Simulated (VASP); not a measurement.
# LiMg (Pm-3m) in VASP: single point with r2SCAN

Aim: the single point of LiMg with r2SCAN.

All numbers are computed with VASP 6.6.1; they aren't measurements. Logs are shortened: lines on timing, memory, paths and dates and some standing lists are left out, and cuts for length are marked.

### Step 1. The structure

The structure is cubic, space group Pm-3m (No. 221). Conventional cell: a = 3.415 Å, b = 3.415 Å, c = 3.415 Å, α = 90.00°, β = 90.00°, γ = 90.00°. Li (site symmetry m-3m) has 8 Mg at 2.96 Å as nearest neighbours. Mg (site symmetry m-3m) has 8 Li at 2.96 Å as nearest neighbours.

The cell comes from a database or a generator and needn't be the stable form of this composition.

### Step 2. Single point, r2SCAN

POSCAR reads:

```
LiMg
1.0
    3.4153260000      0.0000000000      0.0000000000
    0.0000000000      3.4153260000      0.0000000000
    0.0000000000      0.0000000000      3.4153260000
Li Mg
1 1
Direct
    0.0000000000      0.0000000000      0.0000000000
    0.5000000000      0.5000000000      0.5000000000
```

INCAR.step1 reads:

```
SYSTEM = LiMg
ALGO = Normal
EDIFF = 1E-4
ENCUT = 520
GGA = PE
ISMEAR = 0
LASPH = .TRUE.
LCHARG = .FALSE.
LREAL = .FALSE.
LWAVE = .TRUE.
NBANDS = 10
NELM = 80
PREC = Accurate
SIGMA = 0.15
```

INCAR.step2 reads:

```
SYSTEM = LiMg
ALGO = Normal
EDIFF = 1E-7
ENCUT = 520
ISIF = 2
ISMEAR = 0
ISTART = 1
LASPH = .TRUE.
LCHARG = .TRUE.
LELF = .TRUE.
LMIXTAU = .TRUE.
LREAL = .FALSE.
LVHAR = .TRUE.
LWAVE = .FALSE.
METAGGA = R2SCAN
NBANDS = 10
NELM = 80
PREC = Accurate
SIGMA = 0.15
```

KPOINTS reads:

```
k-points
0
G
  14 14 14
  0 0 0
```

Potentials or basis: VASP PAW PBE potentials, release 64 (Li_sv, Mg).

On the command line:

```
$ cat potpaw_PBE.64/Li_sv/POTCAR potpaw_PBE.64/Mg/POTCAR > POTCAR
$ cp INCAR.step1 INCAR
$ mpirun -np 1 vasp_std > vasp.out
$ cp INCAR.step2 INCAR
$ mpirun -np 1 vasp_std > vasp.out
```

OUTCAR:

```text
SYSTEM = LiMg
   EDIFF = 1E-7
   ENCUT = 520
   ISIF = 2
   ISMEAR = 0
   ISTART = 1
   LASPH = .TRUE.
   LREAL = .FALSE.
   METAGGA = R2SCAN
   NELM = 80
   PREC = Accurate

 ion  position               nearest neighbor table
   1  0.000  0.000  0.000-   2 2.96   2 2.96   2 2.96   2 2.96   2 2.96   2 2.96   2 2.96   2 2.96

   2  0.500  0.500  0.500-   1 2.96   1 2.96   1 2.96   1 2.96   1 2.96   1 2.96   1 2.96   1 2.96

  LATTYP: Found a simple cubic cell.
 ALAT       =     3.4153260000

  Lattice vectors:

 A1 = (   3.4153260000,   0.0000000000,   0.0000000000)
 A2 = (   0.0000000000,   3.4153260000,   0.0000000000)
 A3 = (   0.0000000000,   0.0000000000,   3.4153260000)

Analysis of symmetry for initial positions (statically):
=====================================================================
 Subroutine PRICEL returns:
 Original cell was already a primitive cell.

 Routine SETGRP: Setting up the symmetry group for a
 simple cubic supercell.

 Subroutine GETGRP returns: Found 48 space group operations
 (whereof 48 operations were pure point group operations)
 out of a pool of 48 trial point group operations.

The static configuration has the point symmetry O_h .

Analysis of symmetry for dynamics (positions and initial velocities):
=====================================================================
 Subroutine PRICEL returns:
 Original cell was already a primitive cell.

 Routine SETGRP: Setting up the symmetry group for a
 simple cubic supercell.

 Subroutine GETGRP returns: Found 48 space group operations
 (whereof 48 operations were pure point group operations)
 out of a pool of 48 trial point group operations.

The dynamic configuration has the point symmetry O_h .

 Subroutine INISYM returns: Found 48 space group operations
 (whereof 48 operations are pure point group operations),
 and found     1 'primitive' translations

----------------------------------------------------------------------------------------

                                     Primitive cell

  volume of cell :      39.8379

  direct lattice vectors                    reciprocal lattice vectors
     3.415326000  0.000000000  0.000000000     0.292797818  0.000000000  0.000000000
     0.000000000  3.415326000  0.000000000     0.000000000  0.292797818  0.000000000
     0.000000000  0.000000000  3.415326000     0.000000000  0.000000000  0.292797818

  length of vectors
     3.415326000  3.415326000  3.415326000     0.292797818  0.292797818  0.292797818

  position of ions in fractional coordinates (direct lattice)
     0.000000000  0.000000000  0.000000000
     0.500000000  0.500000000  0.500000000

  ion indices of the primitive-cell ions
   primitive index   ion index
                 1           1
                 2           2

----------------------------------------------------------------------------------------

 KPOINTS: k-points

Automatic generation of k-mesh.
 Grid dimensions read from file:
 generate k-points for:   14   14   14

 Generating k-lattice:

  Cartesian coordinates                     Fractional coordinates (reciprocal lattice)
     0.020914130  0.000000000  0.000000000     0.071428571  0.000000000  0.000000000
     0.000000000  0.020914130  0.000000000     0.000000000  0.071428571  0.000000000
     0.000000000  0.000000000  0.020914130     0.000000000  0.000000000  0.071428571

  Length of vectors
     0.020914130  0.020914130  0.020914130

  Shift w.r.t. Gamma in fractional coordinates (k-lattice)
     0.000000000  0.000000000  0.000000000

 Subroutine IBZKPT returns following result:
 ===========================================

 Found    120 irreducible k-points:

 Following reciprocal coordinates:
            Coordinates               Weight
  0.000000  0.000000  0.000000      1.000000
  0.071429  0.000000  0.000000      6.000000
  0.142857  0.000000  0.000000      6.000000
  0.214286  0.000000  0.000000      6.000000
  0.285714  0.000000  0.000000      6.000000
  0.357143  0.000000  0.000000      6.000000
[... 16 lines left out ...]
  0.285714  0.214286  0.000000     24.000000
  0.357143  0.214286  0.000000     24.000000
 [... further k-points ...]
   k-points           NKPTS =    120   k-points in BZ     NKDIM =    120   number of bands    NBANDS=     10
   number of dos      NEDOS =    301   number of ions     NIONS =      2
   total plane-waves  NPLWV =  21952
   dimension x,y,z NGX =    28 NGY =   28 NGZ =   28
   dimension x,y,z NGXF=    56 NGYF=   56 NGZF=   56
   ions per type =               1   1
   NGX,Y,Z   is equivalent  to a cutoff of  13.63, 13.63, 13.63 a.u.
   NGXF,Y,Z  is equivalent  to a cutoff of  27.26, 27.26, 27.26 a.u.
 SYSTEM =  LiMg
   PREC   = accura    normal or accurate (medium, high low for compatibility)
   ISTART =      1    job   : 0-new  1-cont  2-samecut
   ICHARG =      0    charge: 1-file 2-atom 10-const
   ISPIN  =      1    spin polarized calculation?
   LNONCOLLINEAR =      F non collinear calculations
   LSORBIT =      F    spin-orbit coupling
   LASPH  =      T    aspherical Exc in radial PAW
   ENCUT  =  520.0 eV  38.22 Ry    6.18 a.u.   6.35  6.35  6.35*2*pi/ulx,y,z
   NELM   =     80;   NELMIN=  2; NELMDL=  0     # of ELM steps
   EDIFF  = 0.1E-06   stopping-criterion for ELM
   LREAL  =      F    real-space projection
   EDIFFG = 0.1E-05   stopping-criterion for IOM
   NSW    =      0    number of steps for IOM
   IBRION =     -1    ionic relax: 0-MD 1-quasi-New 2-CG
   NFREE  =      0    steps in history (QN), initial steepest desc. (CG)
   ISIF   =      2    stress and relaxation
   ISYM   =      2    0-nonsym 1-usesym 2-fastsym
   POTIM  = 0.5000    time-step for ionic-motion
   TEBEG  =    0.0;   TEEND  =   0.0 temperature during run
   PSTRESS=    0.0 pullay stress
   NELECT =       5.0000    total number of electrons
   NUPDOWN=      -1.0000    fix difference up-down
   EMIN   =  10.00;   EMAX   =-10.00  energy-range for DOS
   EFERMI =   0.00;   METHOD = LEGACY
   ISMEAR =     0;   SIGMA  =   0.15  broadening in eV -4-tet -1-fermi 0-gaus
   EFERMI_NEDOS =   21; number of points for ismear=-14 and -15
   IALGO  =     38    algorithm
   IMIX   =      4    mixing-type and parameters
     AMIX     =   0.40;   BMIX     =  1.00
     AMIX_MAG =   1.60;   BMIX_MAG =  1.00
  volume/ion in A,a.u.               =      19.92       134.42
  Fermi-wavevector in a.u.,A,eV,Ry     =   0.819658  1.548929  9.140927  0.671839
  Thomas-Fermi vector in A             =   1.930502
   LORBIT       =      0    0 simple, 1 ext, 2 COOP (PROOUT), +10 PAW based schemes
   METAGGA = R2SCAN    functional components
   LHFCALC =     F    Hartree Fock is set to
   AEXX    =    0.0000 exact exchange contribution
   IVDW    =     0    specifies the selected vdW correction
   LEPSILON=     F    determine dielectric tensor
   LRPA    =     F    only Hartree local field effects (RPA)
 non-spin polarized calculation
 Gauss-broadening in eV      SIGMA  =   0.15
  energy-cutoff  :      520.00
  volume of cell :       39.84
 maximum number of plane-waves:      1108
 NGX is ok and might be reduce to    28
   NGX = 13   NGY = 13   NGZ = 13

 number of electron       4.9999996 magnetization

 Free energy of the ion-electron system (eV)
  ---------------------------------------------------
  ext. energy  EPLUGINS =         0.00000000
  ---------------------------------------------------
  free energy    TOTEN  =        -6.65306123 eV

  energy without entropy =       -6.64280431  energy(sigma->0) =       -6.64793277

 E-fermi :   1.7946     XC(G=0):  -8.5963

 val. band max:        1.7897353452   @ k =   0.3571   0.2857   0.0714
 cond. band min:       1.9206718809   @ k =   0.4286   0.4286   0.2143
 fundamental gap:      0.1309365357
 Fermi energy:         1.7945812624

 k-point     1 :       0.0000    0.0000    0.0000
  band No.  band energies     occupation
      1     -45.7455      2.00000
      2      -4.1287      2.00000
      3       7.4006      0.00000
      4       7.4006      0.00000
      5       7.4006      0.00000
      6       8.0656      0.00000
      7       8.0656      0.00000
      8      14.7988      0.00000
      9      19.4587      0.00000
     10      19.4606      0.00000

 k-point     2 :       0.0714    0.0000    0.0000
  band No.  band energies     occupation
      1     -45.7454      2.00000
      2      -4.0668      2.00000
      3       6.1862      0.00000
      4       7.4638      0.00000
      5       7.4638      0.00000
      6       8.1336      0.00000
      7       9.3071      0.00000
      8      14.8795      0.00000
      9      18.0988      0.00000
     10      18.0988      0.00000

 k-point     3 :       0.1429    0.0000    0.0000
  band No.  band energies     occupation
      1     -45.7451      2.00000
      2      -3.8819      2.00000
      3       4.7625      0.00000
      4       7.6530      0.00000
      5       7.6530      0.00000
      6       8.3369      0.00000
      7      10.7687      0.00000
      8      15.1388      0.00000
      9      16.6375      0.00000
     10      16.6375      0.00000

 k-point     4 :       0.2143    0.0000    0.0000
  band No.  band energies     occupation
      1     -45.7448      2.00000
      2      -3.5758      2.00000
      3       3.4202      0.00000
      4       7.9675      0.00000
      5       7.9675      0.00000
      6       8.6732      0.00000
      7      12.0268      0.00000
      8      15.2245      0.00000
      9      15.2245      0.00000
     10      15.5840      0.00000
[... 222 lines left out ...]
 k-point    22 :       0.2143    0.2143    0.0000
  band No.  band energies     occupation
      1     -45.7439      2.00000
      2      -3.0184      2.00000
      3       3.3180      0.00000
      4       4.8716      0.00000
      5       8.5388      0.00000
      6      10.9635      0.00000
      7      11.3943      0.00000
      8      14.3506      0.00000
      9      15.5349      0.00000
     10      16.1234      0.00000

 k-point    23 :       0.2857    0.2143    0.0000
  band No.  band energies     occupation
      1     -45.7435      2.00000
      2      -2.5918      2.00000
      3       2.4985      0.00000
      4       4.9011      0.00000
      5       8.9793      0.00000
      6       9.9794      0.00000
      7      11.5887      0.00000
      8      14.4636      0.00000
      9      15.2730      0.00000
     10      16.3163      0.00000

 k-point    24 :       0.3571    0.2143    0.0000
  band No.  band energies     occupation
      1     -45.7431      2.00000
      2      -2.0574      2.00000
      3       1.4951      1.99525
      4       5.3518      0.00000
      5       8.8141      0.00000
      6       9.5362      0.00000
      7      12.0770      0.00000
      8      13.2922      0.00000
      9      15.3055      0.00000
     10      16.4583      0.00000

 [... further k-points ...]

------------------------ aborting loop because EDIFF is reached ----------------------------------------

  FORCE on cell =-STRESS in cart. coord.  units (eV):
  Direction    XX          YY          ZZ          XY          YZ          ZX
  --------------------------------------------------------------------------------------
  -------------------------------------------------------------------------------------
  Total        0.0149902      0.0149902      0.0149902     -0.0000000      0.0000000     -0.0000000
  in kB        0.6028682      0.6028682      0.6028682     -0.0000000      0.0000000     -0.0000000
  external PRESSURE =       0.6028682 kB  Pullay stress =       0.0000000 kB

 VOLUME and BASIS-vectors are now :
 -----------------------------------------------------------------------------
  energy-cutoff  :      520.00
  volume of cell :       39.84
      direct lattice vectors                 reciprocal lattice vectors
     3.415326000  0.000000000  0.000000000     0.292797818  0.000000000  0.000000000
     0.000000000  3.415326000  0.000000000     0.000000000  0.292797818  0.000000000
     0.000000000  0.000000000  3.415326000     0.000000000  0.000000000  0.292797818

 POSITION                                       TOTAL-FORCE (eV/Angst)
 -----------------------------------------------------------------------------------
      0.00000      0.00000      0.00000         0.000000      0.000000      0.000000
      1.70766      1.70766      1.70766         0.000000      0.000000      0.000000
 -----------------------------------------------------------------------------------
    total drift:                               -0.000000     -0.000000     -0.000000

  FREE ENERGIE OF THE ION-ELECTRON SYSTEM (eV)
  ---------------------------------------------------
  free  energy   TOTEN  =        -6.6530612338 eV

  energy  without entropy=       -6.6428043129  energy(sigma->0) =       -6.64793277
```

Wall time 13 min (1 thread of AMD EPYC 7R13, shared host); peak memory 0.17 GiB.

What came out:

| Quantity | Value |
| --- | --- |
| Free energy | -6.6531 eV |
| Band gap on the k mesh | none (metal or under the smearing width) |

Caveat: the cutoff is under 1.25 times the usual one of these potentials, so pressure, stress and relaxed cells hold a basis-set (Pulay) error; the PAW data sets were made with another functional, which shifts forces and pressure a little.
